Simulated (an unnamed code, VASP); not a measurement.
# Cross-check of Te between VASP and the unnamed code

Wanted: the spread between two codes on one cell, functional and k mesh. The cell is taken from a series of runs on this material, whose earlier steps may have relaxed, scaled, displaced or heated it; both programs get it as it stands.

Method: plane waves, with VASP 6.6.1 beside it; PBEsol, spin-orbit coupling and LDA, spin-orbit coupling, in the unnamed code.

## 1. Set-up

Symmetry: P3_121, No. 152, trigonal system. The conventional cell has a = 4.457 Å, b = 4.457 Å, c = 5.929 Å, α = 90.00°, β = 90.00°, γ = 120.00°. Nearest to Te lie 2 Te at 2.89 Å.

As a file:

```cif
data_structure
_symmetry_space_group_name_H-M 'P 1'
_symmetry_Int_Tables_number 1
_cell_length_a 4.4572
_cell_length_b 4.4572
_cell_length_c 5.9290
_cell_angle_alpha 90.000
_cell_angle_beta 90.000
_cell_angle_gamma 120.000
_cell_volume 102.01
loop_
_atom_site_label
_atom_site_type_symbol
_atom_site_fract_x
_atom_site_fract_y
_atom_site_fract_z
_atom_site_occupancy
Te1 Te 0.27291 0.00000 0.33333 1
Te2 Te 0.00000 0.27291 0.66667 1
Te3 Te 0.72709 0.72709 0.00000 1
```

## 2. VASP: single point, PBEsol, spin-orbit coupling

With cell and atoms fixed, the geometry can't cause a difference; cores, projectors, grids and the points listed under the comparison can.

Lines of VASP's logs that name or quote its potential files are left out.

File INCAR:

```
SYSTEM = Te
PREC = Accurate
ENCUT = 500
EDIFF = 1E-06
NELM = 200
ISMEAR = 0
SIGMA = 0.01
LREAL = .FALSE.
ALGO = Normal
GGA = PS
LNONCOLLINEAR = .TRUE.
MAGMOM = 0 0 0 0 0 0 0 0 0
NBANDS = 30
GGA_COMPAT = .FALSE.
LASPH = .TRUE.
LSORBIT = .TRUE.
LORBIT = 11
LWAVE = .FALSE.
LCHARG = .FALSE.
ISIF = 2
KPAR = 2
```

File POSCAR:

```
Te
1.0
    4.4572000000      0.0000000000      0.0000000000
   -2.2286000000      3.8600484297      0.0000000000
    0.0000000000      0.0000000000      5.9290000000
Te
3
Direct
    0.2729113547      0.0000000000      0.3333333333
    0.0000000000      0.2729113547      0.6666666667
    0.7270886453      0.7270886453      0.0000000000
```

File KPOINTS:

```
Automatic mesh
0
Gamma
9 9 6
0 0 0
```

The projector-augmented-wave data sets are Te (PBE family, release 64).

On the command line:

```bash
$ mpirun -np 2 vasp_ncl
```

Numbers of over 12 decimals in the logs are rounded to 6 here.

The log of the run:

```text
[banner, memory and clock lines left out]
running    2 mpi-ranks, on    1 nodes
 distrk:  each k-point on    1 cores,    2 groups
 distr:  one band on    1 cores,    1 groups

 POSCAR found type information on POSCAR Te
 POSCAR found :  1 types and       3 ions
|                                                                             |
|               ----> ADVICE to this user running VASP <----                  |
|                                                                             |
|     You enforced a specific xc type in the INCAR file but a different       |
|     [... a line on the potential file left out ...]
|     I HOPE YOU KNOW WHAT YOU ARE DOING!                                     |
|                                                                             |

 LDA part: xc-table for (Slater+PW92), standard interpolation
 POSCAR, INCAR and KPOINTS ok, starting setup
 FFT: planning ... GRIDC
 FFT: planning ... GRID_SOFT
 FFT: planning ... GRID
 WAVECAR not read
 entering main loop
       N       E                     dE             d eps       ncg     rms          rms(c)
DAV:   1     0.761928583707E+02    0.76193E+02   -0.62968E+03  5760   0.936E+02
DAV:   2    -0.437003332642E+01   -0.80563E+02   -0.77026E+02  7490   0.146E+02
DAV:   3    -0.107909815958E+02   -0.64209E+01   -0.63531E+01  7124   0.435E+01
DAV:   4    -0.109236575260E+02   -0.13268E+00   -0.13256E+00  6934   0.724E+00
DAV:   5    -0.109271011515E+02   -0.34436E-02   -0.34436E-02  6934   0.125E+00    0.129E+01
DAV:   6    -0.109051759029E+02    0.21925E-01   -0.15433E-02  6686   0.763E-01    0.812E+00
DAV:   7    -0.108973997861E+02    0.77761E-02   -0.17559E-02  6510   0.775E-01    0.368E+00
DAV:   8    -0.108978306458E+02   -0.43086E-03   -0.29053E-03  7000   0.299E-01    0.265E-01
DAV:   9    -0.108975007627E+02    0.32988E-03   -0.58810E-04  6270   0.148E-01    0.946E-02
DAV:  10    -0.108975142753E+02   -0.13513E-04   -0.14061E-04  6908   0.645E-02    0.425E-02
DAV:  11    -0.108975163225E+02   -0.20472E-05   -0.45200E-06  6572   0.134E-02    0.170E-02
DAV:  12    -0.108975153252E+02    0.99731E-06   -0.94449E-07  4642   0.653E-03
   1 F= -.10897515E+02 E0= -.10897504E+02  d E =-.232199E-04  mag=    -0.0000    -0.0000    -0.0000
```

Parts of OUTCAR (step 2):

```text
ion  position               nearest neighbor table
   1  0.273  0.000  0.333-   3 2.89   2 2.89   3 3.46   3 3.46   2 3.46   2 3.46
   2  0.000  0.273  0.667-   3 2.89   1 2.89   3 3.46   3 3.46   1 3.46   1 3.46
   3  0.727  0.727  0.000-   2 2.89   1 2.89   1 3.46   2 3.46   2 3.46   1 3.46

  LATTYP: Found a hexagonal cell.
 ALAT       =     4.4572000000
 C/A-ratio  =     1.3302073050

 Subroutine GETGRP returns: Found  6 space group operations
 (whereof  2 operations were pure point group operations)

The static configuration has the point symmetry C_2 .
 The point group associated with its full space group is D_3 .

 Found     96 irreducible k-points:

   k-points           NKPTS =     96   k-points in BZ     NKDIM =     96   number of bands    NBANDS=     30

   dimension x,y,z NGX =    36 NGY =   36 NGZ =   48
   dimension x,y,z NGXF=    72 NGYF=   72 NGZF=   96

   ENCUT  =  500.0 eV  36.75 Ry    6.06 a.u.   8.13  8.13 10.81*2*pi/ulx,y,z

   NELECT =      18.0000    total number of electrons

 k-points in reciprocal lattice and weights: Automatic mesh
   0.00000000  0.00000000  0.00000000       0.002
   0.11111111  0.00000000  0.00000000       0.012
   0.22222222  0.00000000  0.00000000       0.012
   0.33333333  0.00000000  0.00000000       0.012
   0.44444444  0.00000000  0.00000000       0.012
   0.11111111  0.11111111  0.00000000       0.006
  -0.11111111 -0.11111111  0.00000000       0.006
   0.22222222  0.11111111  0.00000000       0.012
  -0.22222222 -0.11111111  0.00000000       0.012
[...]
0.33333333  0.33333333  0.50000000       0.002
  -0.33333333 -0.33333333  0.50000000       0.002

 average (electrostatic) potential at core
       1 -88.8624       2 -88.8624       3 -88.8624

 E-fermi :   5.9912

 k-point     1 :       0.0000    0.0000    0.0000
  band No.  band energies     occupation
    ...
     14       4.1064      1.00000
     15       4.1902      1.00000
     16       4.1902      1.00000
     17       4.9196      1.00000
     18       4.9196      1.00000
     19       6.3653      0.00000
     20       6.3653      0.00000
     21       7.0590      0.00000
     22       7.0590      0.00000
     23       7.5217      0.00000
    ...

 k-point     2 :       0.1111    0.0000    0.0000
  band No.  band energies     occupation
    ...
     14       4.4904      1.00000
     15       4.6257      1.00000
     16       4.7719      1.00000
     17       5.0887      1.00000
     18       5.1671      1.00000
     19       6.2893      0.00000
     20       6.3086      0.00000
     21       6.8113      0.00000
     22       6.8376      0.00000
     23       7.3003      0.00000
    ...

 k-point     3 :       0.2222    0.0000    0.0000
  band No.  band energies     occupation
    ...
     14       4.4760      1.00000
     15       4.6386      1.00000
     16       4.8631      1.00000
     17       4.9917      1.00000
     18       5.1417      1.00000
     19       6.5115      0.00000
     20       6.6076      0.00000
     21       6.8335      0.00000
     22       6.9020      0.00000
     23       7.3682      0.00000
    ...

  Total       -0.7947344     -0.7947344     -0.5051668     -0.0000000      0.0000000      0.0000000
  in kB      -12.4823483    -12.4823483     -7.9343073     -0.0000000      0.0000000      0.0000000
  external PRESSURE =     -10.9663346 kB  Pullay stress =       0.0000000 kB

  energy-cutoff  :      500.00
  volume of cell :      102.01
      direct lattice vectors                 reciprocal lattice vectors
     4.457200000  0.000000000  0.000000000     0.224356098  0.129532054  0.000000000
    -2.228600000  3.860048430  0.000000000     0.000000000  0.259064107  0.000000000
     0.000000000  0.000000000  5.929000000     0.000000000  0.000000000  0.168662506

 POSITION                                       TOTAL-FORCE (eV/Angst)
 -----------------------------------------------------------------------------------
      1.21642      0.00000      1.97633         0.047070     -0.000000     -0.000000
     -0.60821      1.05345      3.95267        -0.023535      0.040764      0.000000
      1.62039      2.80660      0.00000        -0.023535     -0.040764      0.000000
 -----------------------------------------------------------------------------------
    total drift:                               -0.000000     -0.000000     -0.000000

  FREE ENERGIE OF THE ION-ELECTRON SYSTEM (eV)
  ---------------------------------------------------
  free  energy   TOTEN  =       -10.8975153252 eV

  energy  without entropy=      -10.8974921053  energy(sigma->0) =      -10.89750372

 Spin-Orbit-Coupling matrix elements
 Ion:    1  E_soc:     -0.2352664
 Ion:    2  E_soc:     -0.2352664
 Ion:    3  E_soc:     -0.2352664

 total charge
# of ion       s       p       d       tot
------------------------------------------
    1        1.435   1.802   0.042   3.279
    2        1.435   1.802   0.042   3.279
    3        1.435   1.802   0.042   3.279
--------------------------------------------------
tot          4.304   5.407   0.125   9.836

 magnetization (x)
# of ion       s       p       d       tot
------------------------------------------
    1       -0.000   0.000  -0.000  -0.000
    2        0.000  -0.000   0.000   0.000
    3        0.000  -0.000   0.000   0.000
--------------------------------------------------
tot          0.000   0.000  -0.000   0.000

 magnetization (y)
# of ion       s       p       d       tot
------------------------------------------
    1       -0.000   0.000  -0.000   0.000
    2       -0.000   0.000  -0.000  -0.000
    3        0.000  -0.000   0.000   0.000
--------------------------------------------------
tot         -0.000   0.000  -0.000   0.000

 magnetization (z)
# of ion       s       p       d       tot
------------------------------------------
    1       -0.000   0.000  -0.000   0.000
    2        0.000  -0.000   0.000  -0.000
    3        0.000   0.000   0.000   0.000
--------------------------------------------------
tot         -0.000   0.000   0.000   0.000

[... 3 further parts left out ...]
```

The k-mesh is coarse for a metal.

The run ends at a pressure of -1.10 GPa, with forces up to 0.047 eV/Å.

## 3. The unnamed code: single point, PBEsol, spin-orbit coupling

The unnamed code runs on its fully relativistic PAW (standard-fr) files.

The same cell, functional, mesh and smearing now go to the unnamed code, which takes its cutoff from its data sets.

File input.yaml:

```yaml
crystal:
  lattice:
    - [4.4572, 0.0, 0.0]
    - [-2.2286, 3.8600484297, 0.0]
    - [0.0, 0.0, 5.929]
  atoms:
    - { symbol: Te, position: [0.2729113547, 0.0, 0.3333333333] }
    - { symbol: Te, position: [0.0, 0.2729113547, 0.6666666667] }
    - { symbol: Te, position: [0.7270886453, 0.7270886453, 0.0] }
kpoints:
  mp_grid: { grid: [9, 9, 6] }
  band_path:
    path:
      - [0.0, 0.0, 0.0]
      - [0.05, 0.0, 0.0]
      - [0.1, 0.0, 0.0]
      - [0.15, 0.0, 0.0]
      - [0.2, 0.0, 0.0]
      - [0.25, 0.0, 0.0]
      - [0.3, 0.0, 0.0]
      - [0.35, 0.0, 0.0]
      - [0.4, 0.0, 0.0]
      - [0.45, 0.0, 0.0]
      - [0.5, 0.0, 0.0]
      - [0.48333333, 0.03333333, 0.0]
      - [0.46666667, 0.06666667, 0.0]
      - [0.45, 0.1, 0.0]
      - [0.43333333, 0.13333333, 0.0]
      - [0.41666667, 0.16666667, 0.0]
      - [0.4, 0.2, 0.0]
      - [0.38333333, 0.23333333, 0.0]
      - [0.36666667, 0.26666667, 0.0]
      - [0.35, 0.3, 0.0]
      - [0.33333333, 0.33333333, 0.0]
      - [0.3, 0.3, 0.0]
      - [0.26666667, 0.26666667, 0.0]
      - [0.23333333, 0.23333333, 0.0]
      - [0.2, 0.2, 0.0]
      - [0.16666667, 0.16666667, 0.0]
      - [0.13333333, 0.13333333, 0.0]
      - [0.1, 0.1, 0.0]
      - [0.06666667, 0.06666667, 0.0]
      - [0.03333333, 0.03333333, 0.0]
      - [0.0, 0.0, 0.0]
      - [0.0, 0.0, 0.05]
      - [0.0, 0.0, 0.1]
      - [0.0, 0.0, 0.15]
      - [0.0, 0.0, 0.2]
      - [0.0, 0.0, 0.25]
      - [0.0, 0.0, 0.3]
      - [0.0, 0.0, 0.35]
      - [0.0, 0.0, 0.4]
      - [0.0, 0.0, 0.45]
      - [0.0, 0.0, 0.5]
      - [0.05, 0.0, 0.5]
      - [0.1, 0.0, 0.5]
      - [0.15, 0.0, 0.5]
      - [0.2, 0.0, 0.5]
      - [0.25, 0.0, 0.5]
      - [0.3, 0.0, 0.5]
      - [0.35, 0.0, 0.5]
      - [0.4, 0.0, 0.5]
      - [0.45, 0.0, 0.5]
      - [0.5, 0.0, 0.5]
      - [0.48333333, 0.03333333, 0.5]
      - [0.46666667, 0.06666667, 0.5]
      - [0.45, 0.1, 0.5]
      - [0.43333333, 0.13333333, 0.5]
      - [0.41666667, 0.16666667, 0.5]
      - [0.4, 0.2, 0.5]
      - [0.38333333, 0.23333333, 0.5]
      - [0.36666667, 0.26666667, 0.5]
      - [0.35, 0.3, 0.5]
      - [0.33333333, 0.33333333, 0.5]
      - [0.3, 0.3, 0.5]
      - [0.26666667, 0.26666667, 0.5]
      - [0.23333333, 0.23333333, 0.5]
      - [0.2, 0.2, 0.5]
      - [0.16666667, 0.16666667, 0.5]
      - [0.13333333, 0.13333333, 0.5]
      - [0.1, 0.1, 0.5]
      - [0.06666667, 0.06666667, 0.5]
      - [0.03333333, 0.03333333, 0.5]
      - [0.0, 0.0, 0.5]
      - [0.5, 0.0, 0.5]
      - [0.5, 0.0, 0.45]
      - [0.5, 0.0, 0.4]
      - [0.5, 0.0, 0.35]
      - [0.5, 0.0, 0.3]
      - [0.5, 0.0, 0.25]
      - [0.5, 0.0, 0.2]
      - [0.5, 0.0, 0.15]
      - [0.5, 0.0, 0.1]
      - [0.5, 0.0, 0.05]
      - [0.5, 0.0, 0.0]
      - [0.33333333, 0.33333333, 0.5]
      - [0.33333333, 0.33333333, 0.45]
      - [0.33333333, 0.33333333, 0.4]
      - [0.33333333, 0.33333333, 0.35]
      - [0.33333333, 0.33333333, 0.3]
      - [0.33333333, 0.33333333, 0.25]
      - [0.33333333, 0.33333333, 0.2]
      - [0.33333333, 0.33333333, 0.15]
      - [0.33333333, 0.33333333, 0.1]
      - [0.33333333, 0.33333333, 0.05]
      - [0.33333333, 0.33333333, 0.0]
    npoints: 1
hamiltonian:
  xc: pbesol
  pseudopotentials: { kind: paw_fr }
scf:
  occupations: { method: gaussian, width: 0.01 }
  n_extra_bands: 9
output:
  forces: true
  stress: true
  eigenvalues: true
  populations: true
magnetization:
  noncollinear: true
  spin_orbit: true
```

On the command line:

```bash
$ dft run input.yaml --threads 4 --pin off --max-ram 8192MiB --backend cpu --events-out ev --progress --plain --runs-dir out
```

The log of the run:

```text
scf.n_extra_bands = 9 over 48 filled bands (N_el = 48.0): the run solves 57 bands
Engine: dft, aarch64-unknown-linux-gnu
Pseudopotentials: kind: paw_fr
Pseudopotential: Te, paw_fr, valence charge 16, recommended cutoff 420 eV (normal), Te.paw#standard-fr
Functional definition: PBEsol
  exchange = pbesol_x
  correlation = pbesol_c
non-collinear run that drives no moment, with spin-orbit: no starting moment large enough to seed its density (crystal.atoms[].spin), no starting occupations that ask for one, no magnetisation constraint and no magnetic field, so the semilocal B_xc is pinned to zero
Crystal: 3 atoms, lattice volume = 102.008 Å³
Basis set: ecut = 420 eV, 2017 PW (Γ), exchange–correlation on 60×60×80 points (8 copies of the dense FFT grid, shifted against one another)
Bands: 57, of which v1, the nominal top of the filled ones, is band 48 counted from 1 (47 counted from 0)
Symmetry: 6 space group operations + 6 with time reversal
Magnetic group: BNS 152.34 (UNI 1264), of the structure as read, at distance tolerance 4.7e-5 Å
k-points: 62 of 486 (time reversal used)
Projection manifold: j_resolved (fully-relativistic pseudo-atomic orbitals)
Non-local potential: Te, projectors of the file, l = 0: 2, l = 1: 4, l = 2: 4, l = 3: 4
PAW form: soft (Blöchl's): semilocal exchange-correlation on the pseudo side does not see the compensation charge
PAW frozen core: Te, regenerated for the run's functional, and the local potential with it (the file was generated under x = pbe(κ = 0.804, μ = 0.219515), c = pbe(β = 0.066725))
PAW one-centre angular grid: Te, 590 points (default); XC on 64 Gauss nodes
Initial density: superposition of atomic densities (chi_scale 0.1, normalization cell)
Initial wavefunctions: pseudopotential atomic-orbital guess
Functional: x = pbesol(κ = 0.804, μ = 0.123457), c = pbesol(β = 0.046)
SCF iter   1: F=—  HF=-20712.534295 eV  |F-HF|=—  |Δ(HF+E_count)|=         —  Δρ=1.47e-2  dr2=1.63e-1  dr2_m=0.00e0 (ungated)  ethr=3.10e-3  |M|=0.00e0 ∫|m|=0.00e0 μB  |m|>n=0.0e0 m-floor=0.0e0 τ_xc=0.0e0  β_m=0.30  ⟨swp⟩=11.3  Hψ=18533  notcnv=0
preconditioner: auto → Resta (q_TF=auto, 2.406 Å⁻¹)  ε∞=4.5  [insulator: Δε(μ)=0.037 eV  Ē_g=8.298 eV  σ=0.010 eV  W_gap=0.99  n_scr=22 (ndim 8)  ℏωp=15.6 eV  f_vac=0.012  D(μ)=0.02/eV (n_scr^D=0)  ε∞_Penn≈4.5]
spin=Noncollinear: Resta preconditioning applied to the charge; magnetization (m_x, m_y, m_z) channels mix plain (no charge-response kernel on spin).
SCF iter   2: F=—  HF=-20712.517045 eV  |F-HF|=—  |Δ(HF+E_count)|=   1.73e-2  Δρ=1.09e-2  dr2=8.77e-2  dr2_m=0.00e0 (ungated)  ethr=3.40e-4  |M|=0.00e0 ∫|m|=0.00e0 μB  |m|>n=0.0e0 m-floor=0.0e0 τ_xc=0.0e0  β_m=0.65  ⟨swp⟩=1.9  Hψ=4509  notcnv=0  defer=113
SCF iter   3: F=—  HF=-20712.501187 eV  |F-HF|=—  |Δ(HF+E_count)|=   1.59e-2  Δρ=1.07e-3  dr2=1.08e-3  dr2_m=0.00e0 (ungated)  ethr=1.83e-4  |M|=0.00e0 ∫|m|=0.00e0 μB  |m|>n=0.0e0 m-floor=0.0e0 τ_xc=0.0e0  β_m=0.66  ⟨swp⟩=3.1  Hψ=5630  notcnv=0  defer=135
SCF iter   4: F=—  HF=-20712.501021 eV  |F-HF|=—  |Δ(HF+E_count)|=   1.66e-4  Δρ=3.29e-4  dr2=1.19e-4  dr2_m=0.00e0 (ungated)  ethr=2.26e-6  |M|=0.00e0 ∫|m|=0.00e0 μB  |m|>n=0.0e0 m-floor=0.0e0 τ_xc=0.0e0  β_m=0.74  ⟨swp⟩=2.0  Hψ=6768  notcnv=0  defer=148
SCF iter   5: F=—  HF=-20712.501080 eV  |F-HF|=—  |Δ(HF+E_count)|=   5.84e-5  Δρ=1.23e-4  dr2=1.96e-5  dr2_m=0.00e0 (ungated)  ethr=2.47e-7  |M|=0.00e0 ∫|m|=0.00e0 μB  |m|>n=0.0e0 m-floor=0.0e0 τ_xc=0.0e0  β_m=0.87  ⟨swp⟩=2.4  Hψ=4243  notcnv=0  defer=148
SCF iter   6: F=—  HF=-20712.501111 eV  |F-HF|=—  |Δ(HF+E_count)|=   3.19e-5  Δρ=1.97e-5  dr2=4.28e-7  dr2_m=0.00e0 (ungated)  ethr=4.08e-8  |M|=0.00e0 ∫|m|=0.00e0 μB  |m|>n=0.0e0 m-floor=0.0e0 τ_xc=0.0e0  β_m=0.94  ⟨swp⟩=2.0  Hψ=4391  notcnv=0  defer=148
SCF iter   7: F=-20712.501112 eV  HF=-20712.501112 eV  |F-HF|=1.24e-8  |Δ(HF+E_count)|=   6.38e-7  Δρ=3.02e-6  dr2=1.04e-8  dr2_m=0.00e0 (ungated)  ethr=2.08e-10  |M|=0.00e0 ∫|m|=0.00e0 μB  |m|>n=0.0e0 m-floor=0.0e0 τ_xc=0.0e0  ⟨swp⟩=11.8  Hψ=15414  notcnv=0
SCF 1 converged in 7 iterations: F = -20712.501112 eV  dr2 = 1.04e-8
  greatest PAW one-centre occupation: 0.998 electrons in one spin orbital (limit 2), on the Te atom at site 0 (counted from 0), in its partial waves of l = 2
NSCF: frozen V_eff on 93 k-points
SCF converged after 7 iterations
Magnetization: |M| = 0.0000 μB,  M = (+0.0000, +0.0000, +0.0000) μB
Absolute magnetization: 0.0000 μB (∫|m|)
  site 0: m = (+0.0000, +0.0000, +0.0000) μB, |m| = 0.0000 μB  (R = 1.19 Å)
  site 1: m = (+0.0000, +0.0000, +0.0000) μB, |m| = 0.0000 μB  (R = 1.19 Å)
  site 2: m = (+0.0000, +0.0000, +0.0000) μB, |m| = 0.0000 μB  (R = 1.19 Å)
Free energy (F): -20712.501112 eV
Harris-Foulkes:  -20712.501112 eV  (|F-HF|=1.24e-8)
Internal energy: -20712.501084 eV  (E = F + TS)
E sigma→0 (E₀):  -20712.501098 eV
Entropy (-TS):   -0.000028 eV (-0.009 meV/atom)
Fermi energy:    8.803261 eV
--- Per-component energies (eV) ---
  E_band       = -802.199966
  E_kinetic    = 541.685818
  E_local      = -3826.310733  (includes V_loc(G=0)·N_el)
  E_nonlocal   = -922.743012
  E_hartree    = 2428.249038
  E_xc         = -369.969335
  E_vxc        = -311.948376  (∫ρ·V_xc dr)
  E_paw        = -13761.738304  (= ΣΔE_a)
  E_vpaw       = -1139.377028  (= ΣTr[D̂ρ^β])
  E_aug_tail   = -0.000544  (compensation charges beyond the density's cutoff)
  E_ewald      = -4802.809263
  E_core_change = 1.135251  (= ΣΔE_core)
  E_smearing   = -0.000028  (= −TS)
  E_closure    = 0.000000  (closes the sum)
  Σ components = -20712.501112   (vs F -20712.501112, Δ=0.00e0)
--- Forces (eV/Å), atoms counted from 1 ---
  atom   1  Te     0.02508941    -0.00000000     0.00000000
  atom   2  Te    -0.01254470     0.02172806    -0.00000000
  atom   3  Te    -0.01254470    -0.02172806    -0.00000000
  max |Σ_I F_I| component: 5.20e-18 eV/Å
--- Stress (GPa, compression-positive) ---
       -1.293632       0.000000      -0.000000
        0.000000      -1.293632       0.000000
       -0.000000       0.000000      -0.891557
  P = ⅓ Tr σ = -1.1596 GPa (-11.596 kbar)
--- Band table (eV; the first three rows and the last of 62) ---
  k-point 0: bands = [... 44 lower, 6.9975, 6.9975, 7.7180, 7.7180, 9.1433, 9.1433, 9.8715, 9.8715, ... 5 higher]
  k-point 1: bands = [... 44 lower, 7.1168, 7.1613, 7.6593, 7.7768, 8.9883, 9.0442, 9.6305, 9.6979, ... 5 higher]
  k-point 2: bands = [... 44 lower, 7.2331, 7.4928, 7.5698, 7.8229, 8.8128, 8.8819, 9.2106, 9.3615, ... 5 higher]
  k-point 61: bands = [... 44 lower, 8.4405, 8.4405, 8.6638, 8.8041, 8.8041, 8.8204, 9.7197, 9.8089, ... 5 higher]
--- Löwdin populations: 3 sites ---
  site symbol       q [e]
     0     Te     15.9545
     1     Te     15.9545
     2     Te     15.9545
  spilling = 0.002845 (of n_electrons = 48.000000)
```

It took 77 s on 4 threads of Arm Neoverse N1, shared host; peak memory 1.1 GiB.

## 4. Side by side

Known differences besides the potentials themselves: spin-orbit coupling enters by fully relativistic files in the unnamed code and inside the spheres in VASP; the data sets hold 48 valence electrons in the unnamed code (on its fully relativistic PAW (standard-fr) files) and 18 in VASP; the cutoff is 420 eV in the unnamed code and 500 eV in VASP; the unnamed code makes its cores anew for this functional, VASP keeps those of its PBE data sets. Total energies have different zeros and are not compared.

The two programs side by side:

| quantity | unnamed code | VASP | difference |
| --- | --- | --- | --- |
| pressure (GPa) | -1.16 | -1.10 | -0.06 |

Forces (eV/Å; atoms numbered as in POSCAR):

| atom | unnamed code x, y, z | VASP x, y, z |
| --- | --- | --- |
| Te1 | 0.025, 0.000, 0.000 | 0.047, 0.000, 0.000 |
| Te2 | -0.013, 0.022, 0.000 | -0.024, 0.041, 0.000 |
| Te3 | -0.013, -0.022, 0.000 | -0.024, -0.041, 0.000 |

The forces differ by 13 meV/Å r.m.s., which is 46.7 % of the r.m.s. force of 0.027 eV/Å (both taken over all components).

(Part 1 of 2 ends here.)

[Lines on the potential files, build, host, timing and source positions are cut from VASP's logs without a mark.]

[Logs are printed without paths, hosts, clocks, repeated set-up lines and the standing remarks that a program may print on its own settings, such as how far it seeks lower states.]

[Hosts, paths, dates, database ids (printed as entryN), source tags and the programs' standing remarks are cut or masked in the printed files.]

[VASP runs that did not converge can be left out without a line of their own.]
